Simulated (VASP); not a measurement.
# HfPbO3 (Pm-3m) in VASP: notebook

The runs below take HfPbO3 through single point, with r2SCAN.

All numbers are computed with VASP 6.6.1; they aren't measurements. Logs are shortened: lines on timing, memory, paths and dates and some standing lists are left out, and cuts for length are marked.

## 1. The cell of the first run

Symmetry: Pm-3m, No. 221, cubic system. Conventional cell: a = 4.091 Å, b = 4.091 Å, c = 4.091 Å, α = 90.00°, β = 90.00°, γ = 90.00°. Hf (site symmetry m-3m) has 6 O at 2.05 Å within 2.7 Å. Pb (site symmetry m-3m) has 12 O at 2.89 Å and 8 Hf at 3.54 Å within 3.8 Å. O (site symmetry 4/mmm) has 2 Hf at 2.05 Å within 2.7 Å.

## 2. Single point, r2SCAN (13.69 Å³/atom)

Input file POSCAR:

```
HfPbO3
1.0
    4.0905836977      0.0000000000      0.0000000000
    0.0000000000      4.0905836977      0.0000000000
    0.0000000000      0.0000000000      4.0905836977
Hf Pb O
1 1 3
Direct
    0.5000000000      0.5000000000      0.5000000000
    0.0000000000      0.0000000000      0.0000000000
    0.0000000000      0.5000000000      0.5000000000
    0.5000000000      0.0000000000      0.5000000000
    0.5000000000      0.5000000000      0.0000000000
```

Input file INCAR.step1:

```
PREC = Accurate
ENCUT = 520
ISMEAR = 0
SIGMA = 0.02
LREAL = F
LASPH = T
NELM = 80
NBANDS = 29
GGA = PE
ALGO = Normal
EDIFF = 1E-4
LWAVE = T
LCHARG = F
```

Input file INCAR.step2:

```
PREC = Accurate
ENCUT = 520
EDIFF = 1E-7
ISMEAR = 0
SIGMA = 0.02
LREAL = F
LASPH = T
NELM = 80
ALGO = Normal
ISIF = 2
LWAVE = F
LCHARG = F
METAGGA = R2SCAN
LMIXTAU = T
NBANDS = 29
ISTART = 1
```

Input file KPOINTS:

```
Automatic mesh
0
Gamma
  6 6 6
```

Potentials or basis: VASP PAW PBE potentials, release 64 (Hf_pv, Pb_d, O).

Launch:

```
> cat potpaw_PBE.64/Hf_pv/POTCAR potpaw_PBE.64/Pb_d/POTCAR potpaw_PBE.64/O/POTCAR > POTCAR
> cp INCAR.step1 INCAR
> mpirun -np 1 vasp_std > vasp.out
> cp INCAR.step2 INCAR
> mpirun -np 1 vasp_std > vasp.out
```

OUTCAR:

```text
PREC = Accurate
   ENCUT = 520
   EDIFF = 1E-7
   ISMEAR = 0
   LREAL = F
   LASPH = T
   NELM = 80
   ISIF = 2
   METAGGA = R2SCAN
   ISTART = 1

 ion  position               nearest neighbor table
   1  0.500  0.500  0.500-   3 2.05   4 2.05   5 2.05   5 2.05   4 2.05   3 2.05   2 3.54   2 3.54
                             2 3.54   2 3.54   2 3.54   2 3.54   2 3.54   2 3.54
   2  0.000  0.000  0.000-   3 2.89   4 2.89   5 2.89   3 2.89   4 2.89   3 2.89   5 2.89   3 2.89
                             4 2.89   5 2.89   4 2.89   5 2.89   1 3.54   1 3.54   1 3.54   1 3.54
   3  0.000  0.500  0.500-   1 2.05   1 2.05   2 2.89   2 2.89   2 2.89   2 2.89
   4  0.500  0.000  0.500-   1 2.05   1 2.05   2 2.89   2 2.89   2 2.89   2 2.89
   5  0.500  0.500  0.000-   1 2.05   1 2.05   2 2.89   2 2.89   2 2.89   2 2.89

  LATTYP: Found a simple cubic cell.
 ALAT       =     4.0905836977

  Lattice vectors:

 A1 = (   4.0905836977,   0.0000000000,   0.0000000000)
 A2 = (   0.0000000000,   4.0905836977,   0.0000000000)
 A3 = (   0.0000000000,   0.0000000000,   4.0905836977)

Analysis of symmetry for initial positions (statically):
=====================================================================
 Subroutine PRICEL returns:
 Original cell was already a primitive cell.

 Routine SETGRP: Setting up the symmetry group for a
 simple cubic supercell.

 Subroutine GETGRP returns: Found 48 space group operations
 (whereof 48 operations were pure point group operations)
 out of a pool of 48 trial point group operations.

The static configuration has the point symmetry O_h .

Analysis of symmetry for dynamics (positions and initial velocities):
=====================================================================
 Subroutine PRICEL returns:
 Original cell was already a primitive cell.

 Routine SETGRP: Setting up the symmetry group for a
 simple cubic supercell.

 Subroutine GETGRP returns: Found 48 space group operations
 (whereof 48 operations were pure point group operations)
 out of a pool of 48 trial point group operations.

The dynamic configuration has the point symmetry O_h .

 Subroutine INISYM returns: Found 48 space group operations
 (whereof 48 operations are pure point group operations),
[... 91 lines left out ...]
   ISPIN  =      1    spin polarized calculation?
   LNONCOLLINEAR =      F non collinear calculations
   LSORBIT =      F    spin-orbit coupling
   LASPH  =      T    aspherical Exc in radial PAW
   ENCUT  =  520.0 eV  38.22 Ry    6.18 a.u.   7.61  7.61  7.61*2*pi/ulx,y,z
   NELM   =     80;   NELMIN=  2; NELMDL=  0     # of ELM steps
   EDIFF  = 0.1E-06   stopping-criterion for ELM
   LREAL  =      F    real-space projection
   EDIFFG = 0.1E-05   stopping-criterion for IOM
   NSW    =      0    number of steps for IOM
   IBRION =     -1    ionic relax: 0-MD 1-quasi-New 2-CG
   NFREE  =      0    steps in history (QN), initial steepest desc. (CG)
   ISIF   =      2    stress and relaxation
   ISYM   =      2    0-nonsym 1-usesym 2-fastsym
   POTIM  = 0.5000    time-step for ionic-motion
   TEBEG  =    0.0;   TEEND  =   0.0 temperature during run
   PSTRESS=    0.0 pullay stress
   NELECT =      42.0000    total number of electrons
   NUPDOWN=      -1.0000    fix difference up-down
   EMIN   =  10.00;   EMAX   =-10.00  energy-range for DOS
   EFERMI =   0.00;   METHOD = LEGACY
   ISMEAR =     0;   SIGMA  =   0.02  broadening in eV -4-tet -1-fermi 0-gaus
   EFERMI_NEDOS =   21; number of points for ismear=-14 and -15
   IALGO  =     38    algorithm
   IMIX   =      4    mixing-type and parameters
     AMIX     =   0.40;   BMIX     =  1.00
     AMIX_MAG =   1.60;   BMIX_MAG =  1.00
  volume/ion in A,a.u.               =      13.69        92.38
  Fermi-wavevector in a.u.,A,eV,Ry     =   1.391146  2.628884 26.331173  1.935287
  Thomas-Fermi vector in A             =   2.515013
   LORBIT       =      0    0 simple, 1 ext, 2 COOP (PROOUT), +10 PAW based schemes
   METAGGA = R2SCAN    functional components
   LHFCALC =     F    Hartree Fock is set to
   AEXX    =    0.0000 exact exchange contribution
   IVDW    =     0    specifies the selected vdW correction
   LEPSILON=     F    determine dielectric tensor
   LRPA    =     F    only Hartree local field effects (RPA)
 non-spin polarized calculation
 Gauss-broadening in eV      SIGMA  =   0.02
  energy-cutoff  :      520.00
  volume of cell :       68.45
 maximum number of plane-waves:      1856
   NGX = 15   NGY = 15   NGZ = 15

 number of electron      41.9999980 magnetization

 Free energy of the ion-electron system (eV)
  ---------------------------------------------------
  ext. energy  EPLUGINS =         0.00000000
  ---------------------------------------------------
  free energy    TOTEN  =      -133.32584210 eV

  energy without entropy =     -133.32584210  energy(sigma->0) =     -133.32584210

 E-fermi :   4.3311     XC(G=0): -11.8577

 val. band max:        4.1624497852   @ k =   0.5000   0.0000   0.0000
 cond. band min:       7.1127177460   @ k =   0.5000   0.0000   0.0000
 fundamental gap:      2.9502679608
 Fermi energy:         4.3311314754

 k-point     1 :       0.0000    0.0000    0.0000
  band No.  band energies     occupation
      1     -25.3919      2.00000
      2     -25.3919      2.00000
      3     -25.3919      2.00000
      4     -14.1427      2.00000
      5     -13.3926      2.00000
      6     -13.3926      2.00000
[... 629 lines left out ...]
     28      15.8030      0.00000
     29      15.8030      0.00000

------------------------ aborting loop because EDIFF is reached ----------------------------------------

  FORCE on cell =-STRESS in cart. coord.  units (eV):
  Direction    XX          YY          ZZ          XY          YZ          ZX
  --------------------------------------------------------------------------------------
  -------------------------------------------------------------------------------------
  Total        1.6907455      1.6907455      1.6907455      0.0000000     -0.0000000      0.0000000
  in kB       39.5760986     39.5760986     39.5760986      0.0000000     -0.0000000      0.0000000
  external PRESSURE =      39.5760986 kB  Pullay stress =       0.0000000 kB

 VOLUME and BASIS-vectors are now :
 -----------------------------------------------------------------------------
  energy-cutoff  :      520.00
  volume of cell :       68.45
      direct lattice vectors                 reciprocal lattice vectors
     4.090583698  0.000000000  0.000000000     0.244463889  0.000000000  0.000000000
     0.000000000  4.090583698  0.000000000     0.000000000  0.244463889  0.000000000
     0.000000000  0.000000000  4.090583698     0.000000000  0.000000000  0.244463889

 POSITION                                       TOTAL-FORCE (eV/Angst)
 -----------------------------------------------------------------------------------
      2.04529      2.04529      2.04529         0.000000      0.000000      0.000000
      0.00000      0.00000      0.00000         0.000000      0.000000      0.000000
      0.00000      2.04529      2.04529         0.000000      0.000000      0.000000
      2.04529      0.00000      2.04529         0.000000      0.000000      0.000000
      2.04529      2.04529      0.00000         0.000000      0.000000      0.000000
 -----------------------------------------------------------------------------------
    total drift:                                0.000000      0.000000     -0.000000

  FREE ENERGIE OF THE ION-ELECTRON SYSTEM (eV)
  ---------------------------------------------------
  free  energy   TOTEN  =      -133.3258420981 eV

  energy  without entropy=     -133.3258420981  energy(sigma->0) =     -133.32584210
```

OSZICAR.step1:

```text
N       E                     dE             d eps       ncg     rms          rms(c)
DAV:   1     0.423246021319E+03    0.42325E+03   -0.21912E+04  1168   0.162E+03
DAV:   2    -0.158852886969E+01   -0.42483E+03   -0.40094E+03  1293   0.452E+02
DAV:   3    -0.471671942702E+02   -0.45579E+02   -0.44684E+02  1419   0.146E+02
DAV:   4    -0.489120796697E+02   -0.17449E+01   -0.17382E+01  1349   0.288E+01
DAV:   5    -0.489784023743E+02   -0.66323E-01   -0.66300E-01  1568   0.563E+00    0.680E+01
DAV:   6    -0.411915929654E+02    0.77868E+01   -0.35016E+01  1438   0.370E+01    0.552E+01
DAV:   7    -0.410584226339E+02    0.13317E+00   -0.24843E+00  1321   0.913E+00    0.335E+01
DAV:   8    -0.410207325443E+02    0.37690E-01   -0.26916E-01  1541   0.553E+00    0.827E+00
DAV:   9    -0.410070827556E+02    0.13650E-01   -0.79074E-02  1447   0.184E+00    0.194E+00
DAV:  10    -0.410070127085E+02    0.70047E-04   -0.29197E-03  1599   0.764E-01    0.821E-01
DAV:  11    -0.410072091437E+02   -0.19644E-03   -0.82542E-04  1636   0.337E-01    0.681E-02
DAV:  12    -0.410072038308E+02    0.53129E-05   -0.91607E-05   849   0.154E-01
   1 F= -.41007204E+02 E0= -.41007204E+02  d E =-.664383E-47
```

It took 5.2 min on 1 thread of Intel Xeon 8259CL, shared host; peak memory 0.17 GiB.

Results:

```yaml
Free_energy: -133.3258 eV
Pressure: 4.0 GPa
Band_gap_on_the_k_mesh: 2.95 eV
```

Levels at points of the mesh, in eV from the valence-band top:
| k point | band 17 | band 18 | band 19 | band 20 | band 21 | band 22 | band 23 | band 24 | band 25 | band 26 |
| --- | --- | --- | --- | --- | --- | --- | --- | --- | --- | --- |
| (0.00, 0.00, 0.00) | -1.17 | -1.17 | -0.56 | -0.56 | -0.56 | 4.79 | 4.79 | 4.79 | 7.29 | 7.29 |
| (0.50, 0.00, 0.00) | -1.87 | -1.41 | -0.60 | -0.60 | 0.00 | 2.95 | 4.84 | 5.89 | 5.89 | 7.98 |
| (0.50, 0.50, 0.00) | -2.23 | -2.23 | -1.54 | -1.11 | -0.09 | 5.00 | 5.10 | 5.10 | 7.26 | 7.26 |
| (0.50, 0.50, 0.50) | -4.20 | -4.20 | -0.12 | -0.12 | -0.12 | 6.48 | 6.48 | 6.48 | 8.86 | 8.86 |

Caveat: the cell stands under pressure; the PAW data sets were made with another functional, which shifts forces and pressure a little; spin-orbit coupling is left out, which moves the levels of the heavy elements. A k mesh can miss the band edges.

## 3. Single point, r2SCAN

This run uses another cell than the first one, of 14.11 Å³/atom.

POSCAR: that of step 2 with these lines changed.

```diff
@@ -2,5 +2,5 @@
 1.0
-    4.0905836977      0.0000000000      0.0000000000
-    0.0000000000      4.0905836977      0.0000000000
-    0.0000000000      0.0000000000      4.0905836977
+    4.1323272308      0.0000000000      0.0000000000
+    0.0000000000      4.1323272308      0.0000000000
+    0.0000000000      0.0000000000      4.1323272308
 Hf Pb O
```

Input file INCAR.step1:

```
ALGO     = Normal         # electronic algorithm
EDIFF    = 1E-4           # SCF threshold, eV
ENCUT    = 520            # plane-wave cutoff, eV
GGA      = PE             # functional
ISMEAR   = 0              # smearing method
LASPH    = T              # aspherical terms in the spheres
LCHARG   = F              # write CHGCAR
LREAL    = F              # projectors in reciprocal space
LWAVE    = T              # write WAVECAR
NBANDS   = 29             # bands
NELM     = 100            # most SCF steps
PREC     = Accurate       # precision mode
SIGMA    = 0.02           # smearing width, eV
```

Input file INCAR.step2:

```
ALGO     = Normal         # electronic algorithm
EDIFF    = 1E-7           # SCF threshold, eV
ENCUT    = 520            # plane-wave cutoff, eV
ISIF     = 2              # what is computed and relaxed
ISMEAR   = 0              # smearing method
ISTART   = 1            
LASPH    = T              # aspherical terms in the spheres
LCHARG   = F              # write CHGCAR
LMIXTAU  = T            
LREAL    = F              # projectors in reciprocal space
LWAVE    = F              # write WAVECAR
METAGGA  = R2SCAN         # meta-GGA
NBANDS   = 29             # bands
NELM     = 100            # most SCF steps
PREC     = Accurate       # precision mode
SIGMA    = 0.02           # smearing width, eV
```

Input file KPOINTS:

```
k-points
0
Gamma
  6 6 6
```

Potentials or basis: VASP PAW PBE potentials, release 64 (Hf_pv, Pb_d, O).

Launch:

```
> cat potpaw_PBE.64/Hf_pv/POTCAR potpaw_PBE.64/Pb_d/POTCAR potpaw_PBE.64/O/POTCAR > POTCAR
> cp INCAR.step1 INCAR
> mpirun -np 1 vasp_std > vasp.out
> cp INCAR.step2 INCAR
> mpirun -np 1 vasp_std > vasp.out
```

It took 4.7 min on 1 thread of Intel Xeon 8259CL, shared host; peak memory 0.18 GiB.

The run converged. Its results:

```
Free energy            : -133.3413 eV
Pressure               : -1.8 GPa
Band gap on the k mesh : 2.93 eV
```

Levels at points of the mesh, in eV from the valence-band top:
| k point | band 18 | band 19 | band 20 | band 21 | band 22 | band 23 | band 24 | band 25 |
| --- | --- | --- | --- | --- | --- | --- | --- | --- |
| (0.00, 0.00, 0.00) | -1.04 | -0.52 | -0.52 | -0.52 | 4.78 | 4.78 | 4.78 | 7.12 |
| (0.50, 0.00, 0.00) | -1.27 | -0.54 | -0.54 | 0.00 | 2.93 | 4.84 | 5.80 | 5.80 |
| (0.50, 0.50, 0.00) | -2.06 | -1.52 | -1.09 | 0.00 | 4.95 | 5.02 | 5.02 | 7.13 |
| (0.50, 0.50, 0.50) | -4.01 | -0.03 | -0.03 | -0.03 | 6.35 | 6.35 | 6.35 | 8.65 |

Caveat: the PAW data sets were made with another functional, which shifts forces and pressure a little; spin-orbit coupling is left out, which moves the levels of the heavy elements.

## 4. Single point, r2SCAN (14.54 Å³/atom)

This run uses another cell than the first one, of 14.54 Å³/atom.

POSCAR: that of step 3 with these lines changed.

```diff
@@ -2,5 +2,5 @@
 1.0
-    4.1323272308      0.0000000000      0.0000000000
-    0.0000000000      4.1323272308      0.0000000000
-    0.0000000000      0.0000000000      4.1323272308
+    4.1732440228      0.0000000000      0.0000000000
+    0.0000000000      4.1732440228      0.0000000000
+    0.0000000000      0.0000000000      4.1732440228
 Hf Pb O
```

Input file INCAR.step1:

```
SYSTEM = HfPbO3
PREC = Accurate
ENCUT = 520
ISMEAR = 0
SIGMA = 0.02
LREAL = .False.
LASPH = .True.
NELM = 80
NBANDS = 29
GGA = PE
ALGO = Normal
EDIFF = 1E-4
LWAVE = .True.
LCHARG = .False.
```

Input file INCAR.step2:

```
SYSTEM = HfPbO3
PREC = Accurate
ENCUT = 520
EDIFF = 1E-7
ISMEAR = 0
SIGMA = 0.02
LREAL = .False.
LASPH = .True.
NELM = 80
ALGO = Normal
ISIF = 2
LWAVE = .False.
LCHARG = .False.
METAGGA = R2SCAN
LMIXTAU = .True.
NBANDS = 29
ISTART = 1
```

Input file KPOINTS:

```
regular mesh
0
Gamma
  6 6 6
  0 0 0
```

Launch:

```
> cat potpaw_PBE.64/Hf_pv/POTCAR potpaw_PBE.64/Pb_d/POTCAR potpaw_PBE.64/O/POTCAR > POTCAR
> cp INCAR.step1 INCAR
> mpirun -np 1 vasp_std > vasp.out
> cp INCAR.step2 INCAR
> mpirun -np 1 vasp_std > vasp.out
```

It took 5.2 min on 1 thread of Intel Xeon 8259CL, shared host; peak memory 0.18 GiB.

It converged, with:

```
Free energy            : -133.2867 eV
Pressure               : -6.7 GPa
Band gap on the k mesh : 2.83 eV (least direct gap 2.91 eV)
```

Levels at points of the mesh, in eV from the valence-band top:
```tsv
k point	band 19	band 20	band 21	band 22	band 23	band 24
(0.00, 0.00, 0.00)	-0.56	-0.56	-0.56	4.68	4.68	4.68
(0.50, 0.00, 0.00)	-0.56	-0.56	-0.08	2.83	4.74	5.63
(0.50, 0.50, 0.00)	-1.58	-1.16	0.00	4.82	4.86	4.86
(0.50, 0.50, 0.50)	-0.02	-0.02	-0.02	6.15	6.15	6.15
```

Caveat: the cell stands under tension; the PAW data sets were made with another functional, which shifts forces and pressure a little; spin-orbit coupling is left out, which moves the levels of the heavy elements. A k mesh can miss the band edges.

## 5. Single point, r2SCAN (14.96 Å³/atom)

This run uses another cell than the first one, of 14.96 Å³/atom.

POSCAR: that of step 4 with these lines changed.

```diff
@@ -2,5 +2,5 @@
 1.0
-    4.1732440228      0.0000000000      0.0000000000
-    0.0000000000      4.1732440228      0.0000000000
-    0.0000000000      0.0000000000      4.1732440228
+    4.2133738310      0.0000000000      0.0000000000
+    0.0000000000      4.2133738310      0.0000000000
+    0.0000000000      0.0000000000      4.2133738310
 Hf Pb O
```

Input file INCAR.step1:

```
  PREC = Accurate
  ENCUT = 520
  ISMEAR = 0
  SIGMA = 0.02
  LREAL = False
  LASPH = True
  NELM = 60
  NBANDS = 29
  GGA = PE
  ALGO = Normal
  EDIFF = 1E-4
  LWAVE = True
  LCHARG = False
```

Input file INCAR.step2:

```
  PREC = Accurate
  ENCUT = 520
  EDIFF = 1E-6
  ISMEAR = 0
  SIGMA = 0.02
  LREAL = False
  LASPH = True
  NELM = 60
  ALGO = Normal
  ISIF = 2
  LWAVE = False
  LCHARG = False
  METAGGA = R2SCAN
  LMIXTAU = True
  NBANDS = 29
  ISTART = 1
```

Input file KPOINTS:

```
regular mesh
0
Gamma
  6 6 6
```

Launch:

```
> cat potpaw_PBE.64/Hf_pv/POTCAR potpaw_PBE.64/Pb_d/POTCAR potpaw_PBE.64/O/POTCAR > POTCAR
> cp INCAR.step1 INCAR
> mpirun -np 1 vasp_std > vasp.out
> cp INCAR.step2 INCAR
> mpirun -np 1 vasp_std > vasp.out
```

It took 5.4 min on 1 thread of Intel Xeon 8259CL, shared host; peak memory 0.18 GiB.

It converged, with:

```
Free energy            : -133.1728 eV
Pressure               : -10.8 GPa
Band gap on the k mesh : 2.74 eV (least direct gap 2.89 eV)
```

Levels at points of the mesh, in eV from the valence-band top:
```csv
k point,band 19,band 20,band 21,band 22,band 23,band 24
"(0.00, 0.00, 0.00)",-0.59,-0.59,-0.59,4.59,4.59,4.59
"(0.50, 0.00, 0.00)",-0.58,-0.58,-0.16,2.74,4.64,5.47
"(0.50, 0.50, 0.00)",-1.63,-1.21,0.00,4.70,4.71,4.71
"(0.50, 0.50, 0.50)",-0.02,-0.02,-0.02,5.95,5.95,5.95
```

Caveat: the cell stands under tension; the PAW data sets were made with another functional, which shifts forces and pressure a little; spin-orbit coupling is left out, which moves the levels of the heavy elements.

## 6. Summary

| cell | gap on the mesh (eV) | pressure (GPa) |
| --- | --- | --- |
| a = 4.091 Å, 5 atoms | 2.95 | 4.0 |
| a = 4.132 Å, 5 atoms | 2.93 | -1.8 |
| a = 4.173 Å, 5 atoms | 2.83 | -6.7 |
| a = 4.213 Å, 5 atoms | 2.74 | -10.8 |

Alike in all rows: task single point; level r2SCAN; potentials or basis VASP PAW PBE potentials, release 64 (Hf_pv, Pb_d, O); no spin polarisation; k mesh 6 × 6 × 6; cutoff (eV) 520; smearing gaussian 0.02 eV.

Caveats: the PAW data sets were made with another functional, which shifts forces and pressure a little; spin-orbit coupling is left out, which moves the levels of the heavy elements; the cell stands under tension (at least some runs); the cell stands under pressure (at least some runs).

Absolute energies hang on the potentials; compare differences alone.
